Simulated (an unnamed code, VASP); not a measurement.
**LiBr in two plane-wave programs**

Wanted: the spread between two codes on one cell, functional and k mesh.

Main program and level: unnamed code; plane waves, with VASP 6.6.1 beside it; zone-centre phonons at LDA.

## (1) Set-up

It takes space group Fm-3m (No. 225, cubic). Conventional cell: a = 5.309 Å, b = 5.309 Å, c = 5.309 Å, α = 90.00°, β = 90.00°, γ = 90.00°. Nearest to Br lie 6 Li at 2.65 Å. Nearest to Li lie 6 Br at 2.65 Å. Farther neighbours and most contacts between anions are not listed.

As a file:

```xyz
2
Lattice="0.0000 2.6544 2.6544 2.6544 0.0000 2.6544 2.6544 2.6544 0.0000" Properties=species:S:1:pos:R:3 pbc="T T T"
Br    2.6544    2.6544    2.6544
Li    0.0000    0.0000    0.0000
```

## (2) VASP: zone-centre phonons, LDA

Second derivatives magnify differences that forces hide, and they need a tight electronic threshold.

Lines of VASP's logs that name or quote its potential files are left out.

INCAR reads:

```
SYSTEM = LiBr
PREC = Accurate
ENCUT = 700
EDIFF = 1E-08
NELM = 100
ISMEAR = 0
SIGMA = 0.03
LREAL = .FALSE.
ALGO = Normal
GGA = CA
NBANDS = 11
LORBIT = 11
LWAVE = .FALSE.
LCHARG = .FALSE.
KPAR = 4
IBRION = 8
LEPSILON = .TRUE.
LPEAD = .TRUE.
ISIF = 2
```

POSCAR reads:

```
LiBr
1.0
    0.0000000000      2.6544075579      2.6544075579
    2.6544075579      0.0000000000      2.6544075579
    2.6544075579      2.6544075579      0.0000000000
Br Li
1 1
Direct
    0.5000000000      0.5000000000      0.5000000000
    0.0000000000      0.0000000000      0.0000000000
```

KPOINTS reads:

```
Automatic mesh
0
Gamma
14 14 14
0 0 0
```

Potentials, in the order of the species: Br and Li_sv (LDA family, release 64).

Run with:

```console
$ mpirun -np 4 vasp_std
```

Numbers of over 12 decimals in the logs are rounded to 6 here.

The log of the run:

```text
[banner, memory and clock lines left out]
running    4 mpi-ranks, on    1 nodes
 distrk:  each k-point on    1 cores,    4 groups
 distr:  one band on    1 cores,    1 groups

 POSCAR found type information on POSCAR BrLi
 POSCAR found :  2 types and       2 ions
 LDA part: xc-table for (Slater(with rela. corr.)+CA(PZ))
 , standard interpolation
 POSCAR, INCAR and KPOINTS ok, starting setup
 FFT: planning ... GRIDC
 FFT: planning ... GRID_SOFT
 FFT: planning ... GRID
 WAVECAR not read
 entering main loop
       N       E                     dE             d eps       ncg     rms          rms(c)
DAV:   1     0.459286344234E+02    0.45929E+02   -0.46915E+03  2288   0.101E+03
DAV:   2    -0.456028405235E+01   -0.50489E+02   -0.47974E+02  2887   0.154E+02
DAV:   3    -0.733766132747E+01   -0.27774E+01   -0.27689E+01  2942   0.386E+01
DAV:   4    -0.740956271712E+01   -0.71901E-01   -0.71831E-01  3234   0.605E+00
DAV:   5    -0.741040407234E+01   -0.84136E-03   -0.84134E-03  2910   0.605E-01    0.213E+00
DAV:   6    -0.737854973689E+01    0.31854E-01   -0.41879E-02  3009   0.968E-01    0.132E+00
DAV:   7    -0.737290272764E+01    0.56470E-02   -0.22932E-02  3425   0.788E-01    0.407E-01
DAV:   8    -0.737282626058E+01    0.76467E-04   -0.18556E-03  2704   0.278E-01    0.493E-02
DAV:   9    -0.737282124803E+01    0.50125E-05   -0.57659E-05  3003   0.519E-02    0.162E-02
DAV:  10    -0.737282486061E+01   -0.36126E-05   -0.38936E-06  2740   0.144E-02    0.398E-03
DAV:  11    -0.737282485709E+01    0.35127E-08   -0.77414E-07  2798   0.577E-03    0.352E-03
DAV:  12    -0.737282482202E+01    0.35076E-07   -0.98991E-08  2743   0.201E-03    0.547E-04
DAV:  13    -0.737282482111E+01    0.90449E-09   -0.85698E-09  1624   0.601E-04
   1 F= -.73728248E+01 E0= -.73728248E+01  d E =-.664012E-22
 Linear response reoptimize wavefunctions to high precision
DAV:   1    -0.737282482100E+01    0.11789E-09   -0.49509E-10  1823   0.176E-04
DAV:   2    -0.737282482101E+01   -0.11369E-10   -0.53961E-11  1468   0.627E-05
 Linear response to external field (no local field effect), progress :
  Direction:   1
       N       E                     dE             d eps       ncg     rms          rms(c)
RMM:   1    -0.316520978168E+00   -0.31652E+00   -0.91534E-01  1793   0.327E+00
RMM:   2    -0.336154407234E+00   -0.19633E-01   -0.41511E-02  2071   0.100E+00
RMM:   3    -0.339918582068E+00   -0.37642E-02   -0.10775E-02  2179   0.400E-01
RMM:   4    -0.340463596513E+00   -0.54501E-03   -0.22699E-03  2287   0.154E-01
RMM:   5    -0.340531851064E+00   -0.68255E-04   -0.47364E-04  2203   0.539E-02
RMM:   6    -0.340538936719E+00   -0.70857E-05   -0.88458E-05  2136   0.198E-02
RMM:   7    -0.340539752693E+00   -0.81597E-06   -0.27703E-04  2158   0.715E-03
RMM:   8    -0.340540061490E+00   -0.30880E-06   -0.21356E-04  2149   0.270E-03
RMM:   9    -0.340540104008E+00   -0.42518E-07   -0.11341E-04  1986   0.101E-03
RMM:  10    -0.340540109557E+00   -0.55485E-08   -0.36978E-05  1792   0.411E-04
RMM:  11    -0.340540108765E+00    0.79152E-09   -0.16311E-05  1288   0.184E-04
RMM:  12    -0.340540109143E+00   -0.37758E-09   -0.57548E-06   910   0.111E-04
RMM:  13    -0.340540107626E+00    0.15168E-08   -0.25801E-06   641   0.866E-05
RMM:  14    -0.340540101696E+00    0.59302E-08   -0.99494E-07   471   0.793E-05
RMM:  15    -0.340540100846E+00    0.84965E-09   -0.38886E-07   382   0.772E-05
RMM:  16    -0.340540100851E+00   -0.48200E-11   -0.13704E-07   322   0.767E-05
RMM:  17    -0.340540100849E+00    0.15361E-11   -0.12700E-07   306   0.767E-05
 change of polarisation eV/A/(eV/A) component  1 :     0.681     0.270     0.069
 dielectric tensor                  component  1 :     4.295     1.306     0.334
 Linear response to external field (no local field effect), progress :
  Direction:   2
       N       E                     dE             d eps       ncg     rms          rms(c)
RMM:   1    -0.379243711237E+00   -0.37924E+00   -0.11882E+00  1823   0.316E+00
RMM:   2    -0.394635626526E+00   -0.15392E-01   -0.38926E-02  2095   0.866E-01
RMM:   3    -0.397594185975E+00   -0.29586E-02   -0.71424E-03  2200   0.327E-01
RMM:   4    -0.398023439593E+00   -0.42925E-03   -0.10950E-03  2313   0.113E-01
RMM:   5    -0.398066040443E+00   -0.42601E-04   -0.16712E-04  2287   0.366E-02
RMM:   6    -0.398071057279E+00   -0.50168E-05   -0.24983E-05  2269   0.127E-02
RMM:   7    -0.398071661393E+00   -0.60411E-06   -0.27056E-04  2215   0.466E-03
RMM:   8    -0.398071784033E+00   -0.12264E-06   -0.17712E-04  2242   0.180E-03
RMM:   9    -0.398071797968E+00   -0.13935E-07   -0.10378E-04  2057   0.700E-04
RMM:  10    -0.398071801112E+00   -0.31431E-08   -0.29982E-05  1796   0.290E-04
RMM:  11    -0.398071801296E+00   -0.18431E-09   -0.13990E-05  1342   0.138E-04
RMM:  12    -0.398071801017E+00    0.27867E-09   -0.44712E-06   916   0.904E-05
RMM:  13    -0.398071797732E+00    0.32848E-08   -0.17669E-06   598   0.759E-05
[...]
RMM:  10    -0.305029110071E+00    0.17116E-04    0.79109E-04 12976   0.130E-02    0.245E-03
RMM:  11    -0.305046158326E+00   -0.17048E-04    0.52711E-04 12526   0.676E-03    0.361E-03
RMM:  12    -0.305029750036E+00    0.16408E-04    0.28390E-04 12560   0.329E-03    0.795E-03
RMM:  13    -0.305045585489E+00   -0.15835E-04    0.10189E-04 11469   0.256E-03    0.237E-04
[...]
RMM:   1    -0.300329186355E+00   -0.30033E+00   -0.87254E-01  4115   0.317E+00
RMM:   2    -0.316144102905E+00   -0.15815E-01   -0.35288E-02  4757   0.892E-01    0.123E+00
RMM:   3    -0.290160183065E+00    0.25984E-01   -0.33700E-02  9142   0.873E-01    0.625E-01
RMM:   4    -0.297682957264E+00   -0.75228E-02   -0.22708E-02 11396   0.701E-01    0.131E-01
RMM:   5    -0.304375721986E+00   -0.66928E-02   -0.30965E-03 11108   0.272E-01    0.208E-02
RMM:   6    -0.304796561397E+00   -0.42084E-03   -0.16131E-03 12979   0.125E-01    0.902E-03
RMM:   7    -0.305055399672E+00   -0.25884E-03   -0.16573E-03 12178   0.695E-02    0.356E-03
RMM:   8    -0.305049403465E+00    0.59962E-05   -0.32279E-04 12749   0.414E-02    0.212E-03
RMM:   9    -0.305043287467E+00    0.61160E-05    0.70641E-04 12941   0.240E-02    0.248E-03
RMM:  10    -0.305028005885E+00    0.15282E-04    0.68046E-04 13074   0.130E-02    0.301E-03
RMM:  11    -0.305049132521E+00   -0.21127E-04    0.32883E-04 12496   0.694E-03    0.364E-03
RMM:  12    -0.305026256303E+00    0.22876E-04    0.93788E-05 11934   0.396E-03    0.101E-02
RMM:  13    -0.305048242751E+00   -0.21986E-04    0.10192E-05 11163   0.317E-03    0.129E-03
RMM:  14    -0.305049423001E+00   -0.11803E-05   -0.39507E-06 12570   0.140E-03    0.443E-04
RMM:  15    -0.305049435502E+00   -0.12501E-07   -0.80150E-06 11816   0.784E-04    0.131E-04
RMM:  16    -0.305047901290E+00    0.15342E-05   -0.59835E-06 10695   0.454E-04    0.525E-04
RMM:  17    -0.305048203532E+00   -0.30224E-06   -0.26886E-06  8583   0.240E-04    0.324E-04
RMM:  18    -0.305048883563E+00   -0.68003E-06   -0.15334E-06  8549   0.153E-04    0.547E-05
RMM:  19    -0.305049139300E+00   -0.25574E-06   -0.80217E-07  4946   0.910E-05    0.477E-05
RMM:  20    -0.305049106317E+00    0.32982E-07   -0.60718E-07  3348   0.654E-05    0.325E-05
RMM:  21    -0.305049023296E+00    0.83022E-07   -0.37382E-07  3005   0.577E-05    0.179E-05
RMM:  22    -0.305048983154E+00    0.40142E-07   -0.21832E-07  2776   0.531E-05    0.233E-06
 change of polarisation eV/A/(eV/A) component  3 :     0.018     0.083     0.557
 dielectric tensor                  component  3 :     0.086     0.402     3.694
 Linear response DOF=           2
 Linear response progress:
  Degree of freedom:   1/  2
       N       E                     dE             d eps       ncg     rms          rms(c)
RMM:   1    -0.133737563983E+00   -0.13374E+00    0.62965E-02 12467   0.191E+00
RMM:   2    -0.134225210913E+00   -0.48765E-03   -0.18306E-03 10876   0.264E-01    0.572E-02
RMM:   3    -0.134727074577E+00   -0.50186E-03   -0.32174E-04 11637   0.884E-02    0.300E-02
RMM:   4    -0.135262408863E+00   -0.53533E-03   -0.86303E-05 11765   0.481E-02    0.820E-03
RMM:   5    -0.135311392329E+00   -0.48983E-04   -0.12144E-05 12536   0.177E-02    0.489E-03
RMM:   6    -0.135292413649E+00    0.18979E-04   -0.17960E-06 12529   0.608E-03    0.115E-03
RMM:   7    -0.135299360877E+00   -0.69472E-05    0.10534E-06 12941   0.242E-03    0.289E-04
RMM:   8    -0.135298533446E+00    0.82743E-06    0.43484E-06 13185   0.986E-04    0.464E-05
RMM:   9    -0.135298179789E+00    0.35366E-06    0.10409E-05 13478   0.435E-04    0.201E-05
RMM:  10    -0.135297602592E+00    0.57720E-06    0.23903E-06 12920   0.219E-04    0.310E-05
RMM:  11    -0.135297813764E+00   -0.21117E-06    0.10073E-06 13102   0.125E-04    0.402E-06
RMM:  12    -0.135297806477E+00    0.72870E-08    0.51469E-07 13675   0.845E-05    0.346E-06
RMM:  13    -0.135297781629E+00    0.24848E-07    0.10590E-07 12747   0.679E-05    0.387E-06
RMM:  14    -0.135297793476E+00   -0.11847E-07   -0.79463E-08 11862   0.602E-05    0.126E-06
RMM:  15    -0.135297793381E+00    0.94895E-10   -0.98249E-08  9846   0.572E-05    0.533E-07
 first order change of Fermi-energy   0.26540E-03
 force on displaced ion       1 direction 1 :  -0.919   0.000   0.000
 Born effective charge ion    1 direction 1 :  -1.212   0.000   0.000
 Linear response progress:
  Degree of freedom:   2/  2
       N       E                     dE             d eps       ncg     rms          rms(c)
RMM:   1    -0.161405747371E+00   -0.16141E+00    0.21133E+00  6918   0.179E+01
RMM:   2    -0.165921494905E+00   -0.45157E-02   -0.17277E-02  9755   0.100E+00    0.102E-01
RMM:   3    -0.166018194045E+00   -0.96699E-04   -0.33387E-03 11765   0.376E-01    0.545E-02
RMM:   4    -0.165906441021E+00    0.11175E-03   -0.68940E-04 12100   0.181E-01    0.520E-03
RMM:   5    -0.165925453278E+00   -0.19012E-04   -0.98177E-05 12587   0.395E-02    0.205E-03
RMM:   6    -0.165966475968E+00   -0.41023E-04   -0.60620E-05 12215   0.184E-02    0.486E-04
RMM:   7    -0.165978023097E+00   -0.11547E-04   -0.46576E-05 12907   0.112E-02    0.244E-04
RMM:   8    -0.165985397717E+00   -0.73746E-05   -0.32012E-05 12623   0.778E-03    0.126E-04
RMM:   9    -0.165986953406E+00   -0.15557E-05   -0.16672E-05 12560   0.575E-03    0.269E-05
RMM:  10    -0.165986957120E+00   -0.37143E-08   -0.88544E-06 13208   0.436E-03    0.521E-05
RMM:  11    -0.165986503296E+00    0.45382E-06   -0.44440E-06 12544   0.344E-03    0.889E-05
RMM:  12    -0.165986675546E+00   -0.17225E-06   -0.25951E-06 13359   0.282E-03    0.968E-05
RMM:  13    -0.165986915818E+00   -0.24027E-06   -0.11176E-06 12464   0.237E-03    0.107E-04
RMM:  14    -0.165987484309E+00   -0.56849E-06   -0.12475E-07 11283   0.203E-03    0.129E-04
RMM:  15    -0.165987747713E+00   -0.26340E-06    0.55834E-07 12440   0.174E-03    0.176E-04
RMM:  16    -0.165987765700E+00   -0.17987E-07    0.83152E-07 12371   0.150E-03    0.222E-04
RMM:  17    -0.165987978774E+00   -0.21307E-06    0.89284E-07 11079   0.131E-03    0.272E-04
RMM:  18    -0.165988009792E+00   -0.31017E-07    0.81208E-07 12343   0.114E-03    0.315E-04
RMM:  19    -0.165988111335E+00   -0.10154E-06    0.70450E-07 10954   0.101E-03    0.349E-04
RMM:  20    -0.165988117041E+00   -0.57061E-08    0.61601E-07  9888   0.890E-04    0.382E-04
RMM:  21    -0.165988200154E+00   -0.83113E-07    0.53477E-07 10771   0.792E-04    0.411E-04
RMM:  22    -0.165988222286E+00   -0.22132E-07    0.46306E-07  9079   0.704E-04    0.437E-04
RMM:  23    -0.165988249204E+00   -0.26918E-07    0.39132E-07  9471   0.628E-04    0.462E-04
RMM:  24    -0.165988257076E+00   -0.78713E-08    0.33279E-07  6581   0.560E-04    0.483E-04
 first order change of Fermi-energy   0.21691E-03
 force on displaced ion       2 direction 1 :  -0.911   0.000   0.000
 Born effective charge ion    2 direction 1 :   1.211   0.000   0.000
 Born effective charges drift removed
 Linear response finished
```

From OUTCAR (step 2):

```text
ion  position               nearest neighbor table
   1  0.500  0.500  0.500-   2 2.65   2 2.65   2 2.65   2 2.65   2 2.65   2 2.65
   2  0.000  0.000  0.000-   1 2.65   1 2.65   1 2.65   1 2.65   1 2.65   1 2.65

  LATTYP: Found a face centered cubic cell.
 ALAT       =     5.3088151158

 Subroutine GETGRP returns: Found 48 space group operations
 (whereof 48 operations were pure point group operations)

The static configuration has the point symmetry O_h .

 Found    104 irreducible k-points:

   k-points           NKPTS =    104   k-points in BZ     NKDIM =    104   number of bands    NBANDS=     11

   dimension x,y,z NGX =    32 NGY =   32 NGZ =   32
   dimension x,y,z NGXF=    64 NGYF=   64 NGZF=   64

   ENCUT  =  700.0 eV  51.45 Ry    7.17 a.u.   8.10  8.10  8.10*2*pi/ulx,y,z

   NELECT =      10.0000    total number of electrons

 k-points in reciprocal lattice and weights: Automatic mesh
   0.00000000  0.00000000  0.00000000       0.000
   0.07142857  0.00000000  0.00000000       0.003
   0.14285714  0.00000000  0.00000000       0.003
   0.21428571  0.00000000  0.00000000       0.003
   0.28571429  0.00000000  0.00000000       0.003
   0.35714286  0.00000000  0.00000000       0.003
   0.42857143  0.00000000  0.00000000       0.003
   0.50000000  0.00000000  0.00000000       0.001
   0.07142857  0.07142857  0.00000000       0.002
[...]
-0.28571429  0.42857143  0.21428571       0.009
  -0.28571429  0.50000000  0.21428571       0.004

 average (electrostatic) potential at core
       1 -68.7241       2 -64.9581

  Total       -0.0061585     -0.0061585     -0.0061585     -0.0000000      0.0000000     -0.0000000
  in kB       -0.2637876     -0.2637876     -0.2637876     -0.0000000      0.0000000     -0.0000000
  external PRESSURE =      -0.2637876 kB  Pullay stress =       0.0000000 kB

  energy-cutoff  :      700.00
  volume of cell :       37.41
      direct lattice vectors                 reciprocal lattice vectors
     0.000000000  2.654407558  2.654407558    -0.188365949  0.188365949  0.188365949
     2.654407558  0.000000000  2.654407558     0.188365949 -0.188365949  0.188365949
     2.654407558  2.654407558  0.000000000     0.188365949  0.188365949 -0.188365949

 POSITION                                       TOTAL-FORCE (eV/Angst)
 -----------------------------------------------------------------------------------
      2.65441      2.65441      2.65441        -0.000000     -0.000000     -0.000000
      0.00000      0.00000      0.00000         0.000000      0.000000      0.000000
 -----------------------------------------------------------------------------------
    total drift:                                0.000000     -0.000000      0.000000

 MACROSCOPIC STATIC DIELECTRIC TENSOR (including local field effects in DFT)
 ------------------------------------------------------
           3.693771     0.000000    -0.000000
           0.000000     3.693771    -0.000000
           0.000000     0.000000     3.693771
 ------------------------------------------------------

 PIEZOELECTRIC TENSOR (including local field effects)  for field in x, y, z        (C/m^2)
          XX          YY          ZZ          XY          YZ          ZX
  --------------------------------------------------------------------------------
  x     0.00000     0.00000     0.00000     0.00000     0.00000     0.00000
  y     0.00000     0.00000     0.00000     0.00000     0.00000     0.00000
  z     0.00000     0.00000     0.00000     0.00000     0.00000     0.00000

 BORN EFFECTIVE CHARGES (including local field effects) (in |e|, cummulative output)
 ---------------------------------------------------------------------------------
 ion    1
    1    -1.21156    -0.00000     0.00000
    2     0.00000    -1.21156     0.00000
    3     0.00000     0.00000    -1.21156
 ion    2
    1     1.21156     0.00000     0.00000
    2    -0.00000     1.21156     0.00000
    3     0.00000     0.00000     1.21156

 Eigenvectors and eigenvalues of the dynamical matrix
 ----------------------------------------------------

   1 f  =    5.880203 THz    36.946405 2PiTHz  196.142460 cm-1    24.318555 meV
             X         Y         Z           dx          dy          dz
      2.654408  2.654408  2.654408     0.000000    0.285072    0.000000
      0.000000  0.000000  0.000000     0.000000   -0.958506    0.000000

   2 f  =    5.880203 THz    36.946405 2PiTHz  196.142460 cm-1    24.318555 meV
             X         Y         Z           dx          dy          dz
      2.654408  2.654408  2.654408    -0.285072    0.000000    0.000000
      0.000000  0.000000  0.000000     0.958506    0.000000    0.000000

   3 f  =    5.880203 THz    36.946405 2PiTHz  196.142460 cm-1    24.318555 meV
             X         Y         Z           dx          dy          dz
      2.654408  2.654408  2.654408     0.000000    0.000000   -0.285072
      0.000000  0.000000  0.000000     0.000000    0.000000    0.958506

   4 f/i=    0.006594 THz     0.041429 2PiTHz    0.219942 cm-1     0.027269 meV
             X         Y         Z           dx          dy          dz
      2.654408  2.654408  2.654408     0.000000   -0.958506    0.000000
      0.000000  0.000000  0.000000     0.000000   -0.285072    0.000000

   5 f/i=    0.006594 THz     0.041429 2PiTHz    0.219942 cm-1     0.027269 meV
             X         Y         Z           dx          dy          dz
      2.654408  2.654408  2.654408     0.958506    0.000000    0.000000
      0.000000  0.000000  0.000000     0.285072    0.000000    0.000000

   6 f/i=    0.006594 THz     0.041429 2PiTHz    0.219942 cm-1     0.027269 meV
             X         Y         Z           dx          dy          dz
      2.654408  2.654408  2.654408     0.000000    0.000000    0.958506
      0.000000  0.000000  0.000000     0.000000    0.000000    0.285072

 MACROSCOPIC STATIC DIELECTRIC TENSOR IONIC CONTRIBUTION
 ------------------------------------------------------
           7.761507     0.000000     0.000000
           0.000000     7.761507     0.000000
           0.000000     0.000000     7.761507
 ------------------------------------------------------

 ELASTIC MODULI CONTR FROM IONIC RELAXATION (kBar)
 Direction    XX          YY          ZZ          XY          YZ          ZX
 --------------------------------------------------------------------------------
 XX           0.0000      0.0000      0.0000      0.0000      0.0000      0.0000
 YY           0.0000      0.0000      0.0000      0.0000      0.0000      0.0000
 ZZ           0.0000      0.0000      0.0000      0.0000      0.0000      0.0000
 XY           0.0000      0.0000      0.0000      0.0000      0.0000      0.0000
 YZ           0.0000      0.0000      0.0000      0.0000      0.0000      0.0000
 ZX           0.0000      0.0000      0.0000      0.0000      0.0000      0.0000
 --------------------------------------------------------------------------------

 PIEZOELECTRIC TENSOR IONIC CONTR  for field in x, y, z        (C/m^2)
          XX          YY          ZZ          XY          YZ          ZX
  --------------------------------------------------------------------------------
  x     0.00000     0.00000     0.00000     0.00000     0.00000     0.00000
  y     0.00000     0.00000     0.00000     0.00000     0.00000     0.00000
  z     0.00000     0.00000     0.00000     0.00000     0.00000     0.00000
```

(Part 1 of 2 ends here.)

[Lines on the potential files, build, host, timing and source positions are cut from VASP's logs without a mark.]

[Logs are printed without paths, hosts, clocks, repeated set-up lines and the standing remarks that a program may print on its own settings, such as how far it seeks lower states.]

[Hosts, paths, dates, database ids (printed as entryN), source tags and the programs' standing remarks are cut or masked in the printed files.]
